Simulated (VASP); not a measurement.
# TaSb2 in VASP: work function with PBE

Aim: the work function of TaSb2 with PBE.

All numbers are computed with VASP 6.6.1; they aren't measurements. Logs are shortened: lines on timing, memory, paths and dates and some standing lists are left out, and cuts for length are marked.

## (1) The cell of the first run

The cell holds a slab with vacuum, 12 atoms: a = 3.698 Å, b = 5.460 Å, c = 28.890 Å, α = 90.00°, β = 90.00°, γ = 109.79°.

## (2) Work function, PBE (the (0 0 1) slab of TaSb2, cut from the database cell, not relaxed)

Input file INCAR:

```
SYSTEM = TaSb2
PREC = Accurate ; ENCUT = 520
EDIFF = 1E-6 ; ISMEAR = 0
SIGMA = 0.05 ; LREAL = .FALSE.
LASPH = .TRUE. ; NELM = 80
ALGO = Normal ; ISIF = 2
LWAVE = .FALSE. ; LCHARG = .TRUE.
LDIPOL = .TRUE. ; IDIPOL = 3
DIPOL = 0.5 0.5 0.500 ; GGA = PE
LELF = .TRUE. ; LVHAR = .TRUE.
LVACPOTAV = .TRUE.
```

Input file KPOINTS:

```
regular mesh
0
G
  8 8 1
  0 0 0
```

Input file POSCAR:

```
TaSb2
1.0
    3.6977571560      0.0000000000      0.0000000000
   -1.8488785780      5.1376696421      0.0000000000
    0.0000000000      0.0000000000     28.8903851341
Sb Ta
8 4
Direct
    0.0728977145      0.1457954291      0.2596019390
    0.7722298990      0.5444597980      0.3479136794
    0.0541551601      0.1083103201      0.4028916995
    0.7534873345      0.5069746691      0.4912034398
    0.4860902441      0.9721804881      0.5087965602
    0.1854224285      0.3708448570      0.5971083005
    0.4673476896      0.9346953792      0.6520863206
    0.1666798641      0.3333597281      0.7403980610
    0.4862463851      0.9724927702      0.3283073930
    0.3401386739      0.6802773479      0.4224979859
    0.8994389146      0.7988778293      0.5775020141
    0.7533312035      0.5066624070      0.6716926070
```

Potentials or basis: VASP PAW PBE potentials, release 64 (Sb, Ta_pv).

On the command line:

```
> cat potpaw_PBE.64/Sb/POTCAR potpaw_PBE.64/Ta_pv/POTCAR > POTCAR
> mpirun -np 1 vasp_std > vasp.out
```

OUTCAR:

```text
SYSTEM = TaSb2
   PREC = Accurate
   ENCUT = 520
   EDIFF = 1E-6
   ISMEAR = 0
   LREAL = .FALSE.
   LASPH = .TRUE.
   NELM = 80
   ISIF = 2
   GGA = PE

 ion  position               nearest neighbor table
   1  0.073  0.146  0.260-   9 2.86   9 2.86   2 3.76   2 3.76
   2  0.772  0.544  0.348-  10 2.92  10 2.92   9 2.93   9 2.93   9 2.99   3 3.30   3 3.31   3 3.31
                             1 3.76   1 3.76
   3  0.054  0.108  0.403-   9 2.92   9 2.92  10 2.93  10 2.93  10 2.99   2 3.30   2 3.31   2 3.31
                             5 3.64   5 3.64   4 3.76   4 3.76
   4  0.753  0.507  0.491-   5 2.79  10 2.86  10 2.86  11 2.91   5 3.06   5 3.06   6 3.64   6 3.64
                             3 3.76   3 3.76
   5  0.486  0.972  0.509-   4 2.79  11 2.86  11 2.86  10 2.91   4 3.06   4 3.06   3 3.64   3 3.64
                             6 3.76   6 3.76
   6  0.185  0.371  0.597-  12 2.92  12 2.92  11 2.93  11 2.93  11 2.99   7 3.30   7 3.31   7 3.31
                             4 3.64   4 3.64   5 3.76   5 3.76
   7  0.467  0.935  0.652-  11 2.92  11 2.92  12 2.93  12 2.93  12 2.99   6 3.30   6 3.31   6 3.31
                             8 3.76   8 3.76
   8  0.167  0.333  0.740-  12 2.86  12 2.86   7 3.76   7 3.76
   9  0.486  0.972  0.328-   1 2.86   1 2.86   3 2.92   3 2.92   2 2.93   2 2.93   2 2.99  10 3.11

  10  0.340  0.680  0.422-   4 2.86   4 2.86   5 2.91   2 2.92   2 2.92   3 2.93   3 2.93   3 2.99
                             9 3.11
  11  0.899  0.799  0.578-   5 2.86   5 2.86   4 2.91   7 2.92   7 2.92   6 2.93   6 2.93   6 2.99
                            12 3.11
  12  0.753  0.507  0.672-   8 2.86   8 2.86   6 2.92   6 2.92   7 2.93   7 2.93   7 2.99  11 3.11

  LATTYP: Found a base centered orthorhombic cell.
 ALAT       =     3.6977571560
 B/A-ratio  =     2.7788031638
 C/A-ratio  =     7.8129482049

  Lattice vectors:

 A1 = (   1.8488785780,  -5.1376696421,   0.0000000000)
 A2 = (   1.8488785780,   5.1376696421,   0.0000000000)
 A3 = (   0.0000000000,   0.0000000000,  28.8903851341)

Analysis of symmetry for initial positions (statically):
=====================================================================
 Subroutine PRICEL returns:
 Original cell was already a primitive cell.

 Routine SETGRP: Setting up the symmetry group for a
 base centered orthorhombic supercell.

 Subroutine GETGRP returns: Found  4 space group operations
 (whereof  2 operations were pure point group operations)
 out of a pool of  8 trial point group operations.

The static configuration has the point symmetry C_1h.
 The point group associated with its full space group is C_2h.

Analysis of symmetry for dynamics (positions and initial velocities):
=====================================================================
 Subroutine PRICEL returns:
 Original cell was already a primitive cell.

 Routine SETGRP: Setting up the symmetry group for a
 base centered orthorhombic supercell.

 Subroutine GETGRP returns: Found  4 space group operations
 (whereof  2 operations were pure point group operations)
 out of a pool of  8 trial point group operations.

The dynamic configuration has the point symmetry C_1h.
 The point group associated with its full space group is C_2h.

 Subroutine INISYM returns: Found  4 space group operations
 (whereof  2 operations are pure point group operations),
 and found     1 'primitive' translations

----------------------------------------------------------------------------------------

                                     Primitive cell

  volume of cell :     548.8553

  direct lattice vectors                    reciprocal lattice vectors
     3.697757156  0.000000000  0.000000000     0.270434200  0.097320387  0.000000000
    -1.848878578  5.137669642  0.000000000     0.000000000  0.194640775  0.000000000
     0.000000000  0.000000000 28.890385134     0.000000000  0.000000000  0.034613592

  length of vectors
     3.697757156  5.460219899 28.890385134     0.287412447  0.194640775  0.034613592

  position of ions in fractional coordinates (direct lattice)
     0.072897715  0.145795429  0.259601939
     0.772229899  0.544459798  0.347913679
     0.054155160  0.108310320  0.402891700
     0.753487335  0.506974669  0.491203440
     0.486090244  0.972180488  0.508796560
     0.185422428  0.370844857  0.597108300
     0.467347690  0.934695379  0.652086321
     0.166679864  0.333359728  0.740398061
     0.486246385  0.972492770  0.328307393
     0.340138674  0.680277348  0.422497986
     0.899438915  0.798877829  0.577502014
     0.753331203  0.506662407  0.671692607

  ion indices of the primitive-cell ions
   primitive index   ion index
                 1           1
                 2           2
                 3           3
                 4           4
                 5           5
                 6           6
                 7           7
                 8           8
                 9           9
                10          10
                11          11
                12          12

----------------------------------------------------------------------------------------

 KPOINTS: regular mesh

Automatic generation of k-mesh.
 Grid dimensions read from file:
 generate k-points for:    8    8    1

 Generating k-lattice:

  Cartesian coordinates                     Fractional coordinates (reciprocal lattice)
     0.033804275  0.012165048  0.000000000     0.125000000  0.000000000  0.000000000
     0.000000000  0.024330097  0.000000000     0.000000000  0.125000000  0.000000000
     0.000000000  0.000000000  0.034613592     0.000000000  0.000000000  1.000000000

  Length of vectors
     0.035926556  0.024330097  0.034613592

  Shift w.r.t. Gamma in fractional coordinates (k-lattice)
     0.000000000  0.000000000  0.000000000

 Subroutine IBZKPT returns following result:
 ===========================================

 Found     21 irreducible k-points:

 Following reciprocal coordinates:
            Coordinates               Weight
  0.000000  0.000000  0.000000      1.000000
  0.125000  0.000000  0.000000      4.000000
  0.250000  0.000000  0.000000      4.000000
  0.375000  0.000000  0.000000      4.000000
  0.500000  0.000000  0.000000      2.000000
  0.000000  0.125000  0.000000      2.000000
[... 13 lines left out ...]
  0.250000  0.375000  0.000000      2.000000
  0.000000  0.500000  0.000000      1.000000
   k-points           NKPTS =     21   k-points in BZ     NKDIM =     21   number of bands    NBANDS=     50
   number of dos      NEDOS =    301   number of ions     NIONS =     12
   total plane-waves  NPLWV = 254016
   dimension x,y,z NGX =    28 NGY =   42 NGZ =  216
   dimension x,y,z NGXF=    56 NGYF=   84 NGZF=  432
   ions per type =               8   4
   NGX,Y,Z   is equivalent  to a cutoff of  12.59, 12.79, 12.43 a.u.
   NGXF,Y,Z  is equivalent  to a cutoff of  25.18, 25.58, 24.86 a.u.
 SYSTEM =  TaSb2
   PREC   = accura    normal or accurate (medium, high low for compatibility)
   ISTART =      0    job   : 0-new  1-cont  2-samecut
   ICHARG =      2    charge: 1-file 2-atom 10-const
   ISPIN  =      1    spin polarized calculation?
   LNONCOLLINEAR =      F non collinear calculations
   LSORBIT =      F    spin-orbit coupling
   LASPH  =      T    aspherical Exc in radial PAW
   ENCUT  =  520.0 eV  38.22 Ry    6.18 a.u.   6.88 10.15 53.72*2*pi/ulx,y,z
   NELM   =     80;   NELMIN=  2; NELMDL= -5     # of ELM steps
   EDIFF  = 0.1E-05   stopping-criterion for ELM
   LREAL  =      F    real-space projection
   EDIFFG = 0.1E-04   stopping-criterion for IOM
   NSW    =      0    number of steps for IOM
   IBRION =     -1    ionic relax: 0-MD 1-quasi-New 2-CG
   NFREE  =      0    steps in history (QN), initial steepest desc. (CG)
   ISIF   =      2    stress and relaxation
   ISYM   =      2    0-nonsym 1-usesym 2-fastsym
   POTIM  = 0.5000    time-step for ionic-motion
   TEBEG  =    0.0;   TEEND  =   0.0 temperature during run
   PSTRESS=    0.0 pullay stress
   NELECT =      84.0000    total number of electrons
   NUPDOWN=      -1.0000    fix difference up-down
   EMIN   =  10.00;   EMAX   =-10.00  energy-range for DOS
   EFERMI =   0.00;   METHOD = LEGACY
   ISMEAR =     0;   SIGMA  =   0.05  broadening in eV -4-tet -1-fermi 0-gaus
   EFERMI_NEDOS =   21; number of points for ismear=-14 and -15
   IALGO  =     38    algorithm
   IMIX   =      4    mixing-type and parameters
     AMIX     =   0.40;   BMIX     =  1.00
     AMIX_MAG =   1.60;   BMIX_MAG =  1.00
  volume/ion in A,a.u.               =      45.74       308.65
  Fermi-wavevector in a.u.,A,eV,Ry     =   0.875686  1.654807 10.433311  0.766827
  Thomas-Fermi vector in A             =   1.995392
   LORBIT       =      0    0 simple, 1 ext, 2 COOP (PROOUT), +10 PAW based schemes
   GGA     = PE    functional components
   LHFCALC =     F    Hartree Fock is set to
   AEXX    =    0.0000 exact exchange contribution
   IVDW    =     0    specifies the selected vdW correction
   LEPSILON=     F    determine dielectric tensor
   LRPA    =     F    only Hartree local field effects (RPA)
 non-spin polarized calculation
 Gauss-broadening in eV      SIGMA  =   0.05
  energy-cutoff  :      520.00
  volume of cell :      548.86
 maximum number of plane-waves:     14829
   NGX = 13   NGY = 21   NGZ =107

 dipolmoment           0.000000      0.000000      0.000000 electrons x Angstroem

 number of electron      84.0000001 magnetization

 dipolmoment           0.000000      0.000000     -0.000001 electrons x Angstroem

 Free energy of the ion-electron system (eV)
  ---------------------------------------------------
  ext. energy  EPLUGINS =         0.00000000
  ---------------------------------------------------
  free energy    TOTEN  =       -79.09701299 eV

  energy without entropy =      -79.07651682  energy(sigma->0) =      -79.08676490

 E-fermi :   1.5100     XC(G=0):  -6.2439

 val. band max:        1.5098330509   @ k =   0.0000   0.0000   0.0000
 cond. band min:       1.5133496071   @ k =   0.0000   0.1250   0.0000
 fundamental gap:      0.0035165562
 Fermi energy:         1.5099991501

 k-point     1 :       0.0000    0.0000    0.0000
  band No.  band energies     occupation
      1     -33.1494      2.00000
      2     -33.1494      2.00000
      3     -33.0699      2.00000
      4     -33.0679      2.00000
      5     -33.0484      2.00000
      6     -33.0472      2.00000
[... 42 lines left out ...]
     49       3.5311      0.00000
     50       3.7268      0.00000

 k-point     2 :       0.1250    0.0000    0.0000
  band No.  band energies     occupation
      1     -33.1485      2.00000
      2     -33.1485      2.00000
      3     -33.0682      2.00000
      4     -33.0664      2.00000
      5     -33.0539      2.00000
      6     -33.0536      2.00000
[... 42 lines left out ...]
     49       3.4316      0.00000
     50       3.6717      0.00000

 k-point     3 :       0.2500    0.0000    0.0000
  band No.  band energies     occupation
      1     -33.1463      2.00000
      2     -33.1463      2.00000
      3     -33.0779      2.00000
      4     -33.0775      2.00000
      5     -33.0639      2.00000
      6     -33.0623      2.00000
[... 943 lines left out ...]
     49       3.1760      0.00000
     50       3.6150      0.00000

 k-point    21 :       0.0000    0.5000    0.0000
  band No.  band energies     occupation
      1     -33.1511      2.00000
      2     -33.1511      2.00000
      3     -33.0702      2.00000
      4     -33.0684      2.00000
      5     -33.0490      2.00000
      6     -33.0476      2.00000
[... 42 lines left out ...]
     49       3.0553      0.00000
     50       3.2965      0.00000

------------------------ aborting loop because EDIFF is reached ----------------------------------------

  FORCE on cell =-STRESS in cart. coord.  units (eV):
  Direction    XX          YY          ZZ          XY          YZ          ZX
  --------------------------------------------------------------------------------------
  -------------------------------------------------------------------------------------
  Total       -7.2483523     -2.4990477      1.0223280      0.0000000     -0.0057661      0.0000000
  in kB      -21.1588462     -7.2950326      2.9843032      0.0000000     -0.0168319      0.0000000
  external PRESSURE =      -8.4898585 kB  Pullay stress =       0.0000000 kB

 VOLUME and BASIS-vectors are now :
 -----------------------------------------------------------------------------
  energy-cutoff  :      520.00
  volume of cell :      548.86
      direct lattice vectors                 reciprocal lattice vectors
     3.697757156  0.000000000  0.000000000     0.270434200  0.097320387  0.000000000
    -1.848878578  5.137669642  0.000000000     0.000000000  0.194640775  0.000000000
     0.000000000  0.000000000 28.890385134     0.000000000  0.000000000  0.034613592

 POSITION                                       TOTAL-FORCE (eV/Angst)
 -----------------------------------------------------------------------------------
     -0.00000      0.74905      7.50000         0.000000      0.022789      0.194390
      1.84888      2.79725     10.05136         0.000000     -0.296913     -0.520121
      0.00000      0.55646     11.63970        -0.000000      0.145630      0.149081
      1.84888      2.60467     14.19106         0.000000      0.018305     -0.016688
      0.00000      4.99474     14.69933        -0.000000     -0.018305      0.016688
     -0.00000      1.90528     17.25069         0.000000     -0.145630     -0.149081
     -0.00000      4.80216     18.83902         0.000000      0.296913      0.520121
      0.00000      1.71269     21.39039         0.000000     -0.022789     -0.194390
      0.00000      4.99635      9.48493         0.000000      0.120823      0.012961
     -0.00000      3.49504     12.20613         0.000000      0.062273     -0.034812
      1.84888      4.10437     16.68426         0.000000     -0.062273      0.034812
      1.84888      2.60306     19.40546        -0.000000     -0.120823     -0.012961
 -----------------------------------------------------------------------------------
    total drift:                                0.000024      0.000047     -0.000038

  FREE ENERGIE OF THE ION-ELECTRON SYSTEM (eV)
  ---------------------------------------------------
  free  energy   TOTEN  =       -79.0970129878 eV

  energy  without entropy=      -79.0765168151  energy(sigma->0) =      -79.08676490

 vacuum level on the upper side and lower side of the slab         6.575         6.575
```

Wall time 13 min (1 thread of Intel Xeon Platinum 8488C (Sapphire Rapids), shared host); peak memory 0.82 GiB.

What came out:

```
Free energy                     : -79.0970 eV
Largest force                   : 0.599 eV/Å
Band gap on the k mesh          : none (metal or under the smearing width)
Work function of the upper face : 5.07 eV
Work function of the lower face : 5.07 eV
```

Forces in eV/Å, atoms in the order of the input:
```
Sb   0.000  0.023  0.194
Sb   0.000 -0.297 -0.520
Sb   0.000  0.146  0.149
Sb   0.000  0.018 -0.017
Sb   0.000 -0.018  0.017
Sb   0.000 -0.146 -0.149
Sb   0.000  0.297  0.520
Sb   0.000 -0.023 -0.194
Ta   0.000  0.121  0.013
Ta   0.000  0.062 -0.035
Ta   0.000 -0.062  0.035
Ta   0.000 -0.121 -0.013
```
